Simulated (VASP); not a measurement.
# MnRu (P-6m2) in VASP: single point with PBEsol

Aim: the single point of MnRu with PBEsol.

All numbers are computed with VASP 6.6.1; they aren't measurements. Logs are shortened: lines on timing, memory, paths and dates and some standing lists are left out, and cuts for length are marked.

## 1. The structure

The structure is hexagonal, space group P-6m2 (No. 187). The conventional cell has a = 2.625 Å, b = 2.625 Å, c = 4.066 Å, α = 90.00°, β = 90.00°, γ = 120.00°. Around Mn (site symmetry -6m2) lie 6 Ru at 2.54 Å and 6 Mn at 2.63 Å. Ru (site symmetry -6m2) is surrounded by 6 Mn at 2.54 Å and 6 Ru at 2.63 Å.

The cell comes from a database or a generator and needn't be the stable form of this composition.

## 2. Single point, PBEsol

INCAR

```
PREC = Accurate
ENCUT = 520
EDIFF = 1E-6
ISMEAR = 0
SIGMA = 0.15
LREAL = F
LASPH = T
NELM = 80
ALGO = Fast
ISIF = 2
LWAVE = F
LCHARG = F
GGA = PS
NBANDS = 20
```

KPOINTS

```
regular mesh
0
Gamma
  24 24 14
```

POSCAR

```
MnRu
1.0
    2.6252191426      0.0000000000      0.0000000000
   -1.3126095713      2.2735064680      0.0000000000
    0.0000000000      0.0000000000      4.0655071500
Mn Ru
1 1
Direct
    0.6666666667      0.3333333333      0.5000000000
    0.3333333333      0.6666666667      0.0000000000
```

Potentials or basis: VASP PAW PBE potentials, release 64 (Mn_pv, Ru_pv).

The run is started by

```bash
$ cat potpaw_PBE.64/Mn_pv/POTCAR potpaw_PBE.64/Ru_pv/POTCAR > POTCAR
$ mpirun -np 1 vasp_std > vasp.out
```

OUTCAR:

```text
PREC = Accurate
   ENCUT = 520
   EDIFF = 1E-6
   ISMEAR = 0
   LREAL = F
   LASPH = T
   NELM = 80
   ISIF = 2
   GGA = PS

 ion  position               nearest neighbor table
   1  0.667  0.333  0.500-   2 2.54   2 2.54   2 2.54   2 2.54   2 2.54   2 2.54
   2  0.333  0.667  0.000-   1 2.54   1 2.54   1 2.54   1 2.54   1 2.54   1 2.54

  LATTYP: Found a hexagonal cell.
 ALAT       =     2.6252191426
 C/A-ratio  =     1.5486353440

  Lattice vectors:

 A1 = (   2.6252191426,   0.0000000000,   0.0000000000)
 A2 = (  -1.3126095713,   2.2735064680,   0.0000000000)
 A3 = (   0.0000000000,   0.0000000000,   4.0655071500)

Analysis of symmetry for initial positions (statically):
=====================================================================
 Subroutine PRICEL returns:
 Original cell was already a primitive cell.

 Routine SETGRP: Setting up the symmetry group for a
 hexagonal supercell.

 Subroutine GETGRP returns: Found 12 space group operations
 (whereof 12 operations were pure point group operations)
 out of a pool of 24 trial point group operations.

The static configuration has the point symmetry D_3h.

Analysis of symmetry for dynamics (positions and initial velocities):
=====================================================================
 Subroutine PRICEL returns:
 Original cell was already a primitive cell.

 Routine SETGRP: Setting up the symmetry group for a
 hexagonal supercell.

 Subroutine GETGRP returns: Found 12 space group operations
 (whereof 12 operations were pure point group operations)
 out of a pool of 24 trial point group operations.

The dynamic configuration has the point symmetry D_3h.

 Subroutine INISYM returns: Found 12 space group operations
 (whereof 12 operations are pure point group operations),
 and found     1 'primitive' translations

----------------------------------------------------------------------------------------

                                     Primitive cell

  volume of cell :      24.2648

  direct lattice vectors                    reciprocal lattice vectors
     2.625219143  0.000000000  0.000000000     0.380920581  0.219924600  0.000000000
    -1.312609571  2.273506468  0.000000000     0.000000000  0.439849199  0.000000000
     0.000000000  0.000000000  4.065507150     0.000000000  0.000000000  0.245971773

  length of vectors
     2.625219143  2.625219143  4.065507150     0.439849199  0.439849199  0.245971773

  position of ions in fractional coordinates (direct lattice)
     0.666666667  0.333333333  0.500000000
     0.333333333  0.666666667  0.000000000

  ion indices of the primitive-cell ions
   primitive index   ion index
                 1           1
                 2           2

----------------------------------------------------------------------------------------

 KPOINTS: regular mesh

Automatic generation of k-mesh.
 Grid dimensions read from file:
 generate k-points for:   24   24   14

 Generating k-lattice:

  Cartesian coordinates                     Fractional coordinates (reciprocal lattice)
     0.015871691  0.009163525  0.000000000     0.041666667  0.000000000  0.000000000
     0.000000000  0.018327050  0.000000000     0.000000000  0.041666667  0.000000000
     0.000000000  0.000000000  0.017569412     0.000000000  0.000000000  0.071428571

  Length of vectors
     0.018327050  0.018327050  0.017569412

  Shift w.r.t. Gamma in fractional coordinates (k-lattice)
     0.000000000  0.000000000  0.000000000

 Subroutine IBZKPT returns following result:
 ===========================================

 Found    488 irreducible k-points:

 Following reciprocal coordinates:
            Coordinates               Weight
  0.000000  0.000000  0.000000      1.000000
  0.041667  0.000000  0.000000      6.000000
  0.083333 -0.000000  0.000000      6.000000
  0.125000  0.000000  0.000000      6.000000
  0.166667 -0.000000  0.000000      6.000000
  0.208333  0.000000  0.000000      6.000000
[... 16 lines left out ...]
  0.416667  0.041667  0.000000     12.000000
  0.458333  0.041667  0.000000     12.000000
 [... further k-points ...]
   k-points           NKPTS =    488   k-points in BZ     NKDIM =    488   number of bands    NBANDS=     20
   number of dos      NEDOS =    301   number of ions     NIONS =      2
   total plane-waves  NPLWV =  12000
   dimension x,y,z NGX =    20 NGY =   20 NGZ =   30
   dimension x,y,z NGXF=    40 NGYF=   40 NGZF=   60
   ions per type =               1   1
   NGX,Y,Z   is equivalent  to a cutoff of  12.67, 12.67, 12.27 a.u.
   NGXF,Y,Z  is equivalent  to a cutoff of  25.33, 25.33, 24.54 a.u.
 SYSTEM =  unknown system
   PREC   = accura    normal or accurate (medium, high low for compatibility)
   ISTART =      0    job   : 0-new  1-cont  2-samecut
   ICHARG =      2    charge: 1-file 2-atom 10-const
   ISPIN  =      1    spin polarized calculation?
   LNONCOLLINEAR =      F non collinear calculations
   LSORBIT =      F    spin-orbit coupling
   LASPH  =      T    aspherical Exc in radial PAW
   ENCUT  =  520.0 eV  38.22 Ry    6.18 a.u.   4.88  4.88  7.56*2*pi/ulx,y,z
   NELM   =     80;   NELMIN=  2; NELMDL= -5     # of ELM steps
   EDIFF  = 0.1E-05   stopping-criterion for ELM
   LREAL  =      F    real-space projection
   EDIFFG = 0.1E-04   stopping-criterion for IOM
   NSW    =      0    number of steps for IOM
   IBRION =     -1    ionic relax: 0-MD 1-quasi-New 2-CG
   NFREE  =      0    steps in history (QN), initial steepest desc. (CG)
   ISIF   =      2    stress and relaxation
   ISYM   =      2    0-nonsym 1-usesym 2-fastsym
   POTIM  = 0.5000    time-step for ionic-motion
   TEBEG  =    0.0;   TEEND  =   0.0 temperature during run
   PSTRESS=    0.0 pullay stress
   NELECT =      27.0000    total number of electrons
   NUPDOWN=      -1.0000    fix difference up-down
   EMIN   =  10.00;   EMAX   =-10.00  energy-range for DOS
   EFERMI =   0.00;   METHOD = LEGACY
   ISMEAR =     0;   SIGMA  =   0.15  broadening in eV -4-tet -1-fermi 0-gaus
   EFERMI_NEDOS =   21; number of points for ismear=-14 and -15
   IALGO  =     68    algorithm
   IMIX   =      4    mixing-type and parameters
     AMIX     =   0.40;   BMIX     =  1.00
     AMIX_MAG =   1.60;   BMIX_MAG =  1.00
  volume/ion in A,a.u.               =      12.13        81.87
  Fermi-wavevector in a.u.,A,eV,Ry     =   1.696435  3.205798 39.156100  2.877892
  Thomas-Fermi vector in A             =   2.777298
   LORBIT       =      0    0 simple, 1 ext, 2 COOP (PROOUT), +10 PAW based schemes
   GGA     = PS    functional components
   LHFCALC =     F    Hartree Fock is set to
   AEXX    =    0.0000 exact exchange contribution
   IVDW    =     0    specifies the selected vdW correction
   LEPSILON=     F    determine dielectric tensor
   LRPA    =     F    only Hartree local field effects (RPA)
 non-spin polarized calculation
 RMM-DIIS sequential band-by-band and
 Gauss-broadening in eV      SIGMA  =   0.15
  energy-cutoff  :      520.00
  volume of cell :       24.26
 maximum number of plane-waves:       687
 NGX is ok and might be reduce to    20
   NGX =  9   NGY =  9   NGZ = 15

 number of electron      27.0000017 magnetization

 Free energy of the ion-electron system (eV)
  ---------------------------------------------------
  ext. energy  EPLUGINS =         0.00000000
  ---------------------------------------------------
  free energy    TOTEN  =       -19.84031404 eV

  energy without entropy =      -19.81674703  energy(sigma->0) =      -19.82853054

 E-fermi :  11.6318     XC(G=0): -14.2421

 val. band max:       11.6316210640   @ k =   0.4167   0.1250   0.4286
 cond. band min:      11.6335752584   @ k =   0.2083   0.0000   0.1429
 fundamental gap:      0.0019541944
 Fermi energy:        11.6317708409

 k-point     1 :       0.0000    0.0000    0.0000
  band No.  band energies     occupation
      1     -36.2739      2.00000
      2     -35.9661      2.00000
      3     -35.9661      2.00000
      4     -31.1991      2.00000
      5     -30.7327      2.00000
      6     -30.7327      2.00000
[... 12 lines left out ...]
     19      21.9557      0.00000
     20      22.0895      0.00000

 k-point     2 :       0.0417    0.0000    0.0000
  band No.  band energies     occupation
      1     -36.2725      2.00000
      2     -35.9718      2.00000
      3     -35.9675      2.00000
      4     -31.1974      2.00000
      5     -30.7505      2.00000
      6     -30.7367      2.00000
[... 12 lines left out ...]
     19      21.9526      0.00000
     20      22.0861      0.00000

 k-point     3 :       0.0833   -0.0000    0.0000
  band No.  band energies     occupation
      1     -36.2683      2.00000
      2     -35.9887      2.00000
      3     -35.9715      2.00000
      4     -31.1927      2.00000
      5     -30.8025      2.00000
      6     -30.7486      2.00000
[... 12 lines left out ...]
     19      21.9423      0.00000
     20      22.0775      0.00000

 k-point     4 :       0.1250    0.0000    0.0000
  band No.  band energies     occupation
      1     -36.2616      2.00000
      2     -36.0155      2.00000
      3     -35.9780      2.00000
      4     -31.1851      2.00000
      5     -30.8846      2.00000
      6     -30.7673      2.00000
[... 12 lines left out ...]
     19      21.9233      0.00000
     20      22.0662      0.00000

 k-point     5 :       0.1667   -0.0000    0.0000
  band No.  band energies     occupation
      1     -36.2529      2.00000
      2     -36.0503      2.00000
      3     -35.9865      2.00000
      4     -31.1751      2.00000
      5     -30.9907      2.00000
      6     -30.7917      2.00000
[... 12 lines left out ...]
     19      21.8943      0.00000
     20      22.0554      0.00000
[... 353 lines left out ...]
      6     -30.9302      2.00000
[... 12 lines left out ...]
     19      21.3069      0.00000
     20      22.8838      0.00000

 k-point    22 :       0.3750    0.0417    0.0000
  band No.  band energies     occupation
      1     -36.2642      2.00000
      2     -36.1981      2.00000
      3     -36.0423      2.00000
      4     -31.6251      2.00000
      5     -31.1114      2.00000
      6     -30.9521      2.00000
[... 12 lines left out ...]
     19      22.1161      0.00000
     20      22.8015      0.00000

 k-point    23 :       0.4167    0.0417    0.0000
  band No.  band energies     occupation
      1     -36.2853      2.00000
      2     -36.1926      2.00000
      3     -36.0478      2.00000
      4     -31.6862      2.00000
      5     -31.1050      2.00000
      6     -30.9676      2.00000
[... 12 lines left out ...]
     19      22.7502      0.00000
     20      22.9288      0.00000

 k-point    24 :       0.4583    0.0417    0.0000
  band No.  band energies     occupation
      1     -36.2962      2.00000
      2     -36.1898      2.00000
      3     -36.0506      2.00000
      4     -31.7177      2.00000
      5     -31.1017      2.00000
      6     -30.9756      2.00000
[... 12 lines left out ...]
     19      23.0575      0.00000
     20      23.1104      0.00000

 [... further k-points ...]

------------------------ aborting loop because EDIFF is reached ----------------------------------------

  FORCE on cell =-STRESS in cart. coord.  units (eV):
  Direction    XX          YY          ZZ          XY          YZ          ZX
  --------------------------------------------------------------------------------------
  -------------------------------------------------------------------------------------
  Total       -0.6802518     -0.6802518     -0.5536870      0.0000000     -0.0000000     -0.0000000
  in kB      -44.9162788    -44.9162788    -36.5593484      0.0000000     -0.0000000     -0.0000000
  external PRESSURE =     -42.1306354 kB  Pullay stress =       0.0000000 kB

 VOLUME and BASIS-vectors are now :
 -----------------------------------------------------------------------------
  energy-cutoff  :      520.00
  volume of cell :       24.26
      direct lattice vectors                 reciprocal lattice vectors
     2.625219143  0.000000000  0.000000000     0.380920581  0.219924600  0.000000000
    -1.312609571  2.273506468  0.000000000     0.000000000  0.439849199  0.000000000
     0.000000000  0.000000000  4.065507150     0.000000000  0.000000000  0.245971773

 POSITION                                       TOTAL-FORCE (eV/Angst)
 -----------------------------------------------------------------------------------
      1.31261      0.75784      2.03275         0.000000      0.000000      0.000000
     -0.00000      1.51567      0.00000        -0.000000      0.000000      0.000000
 -----------------------------------------------------------------------------------
    total drift:                               -0.000001      0.000000      0.000000

  FREE ENERGIE OF THE ION-ELECTRON SYSTEM (eV)
  ---------------------------------------------------
  free  energy   TOTEN  =       -19.8403140443 eV

  energy  without entropy=      -19.8167470260  energy(sigma->0) =      -19.82853054
```

Run time: 2.2 min. Hardware: 1 thread of Intel Xeon Platinum 8488C (Sapphire Rapids), shared host; peak memory 0.34 GiB.

What came out:

| Property | Result |
| --- | --- |
| Free energy | -19.8403 eV |
| Pressure | -4.2 GPa |
| Band gap on the k mesh | none (metal or under the smearing width) |

Stress tensor (GPa, compression positive):
```
-4.49  0.00  0.00
 0.00 -4.49  0.00
 0.00  0.00 -3.66
```

Caveat: the PAW data sets were made with another functional, which shifts forces and pressure a little.
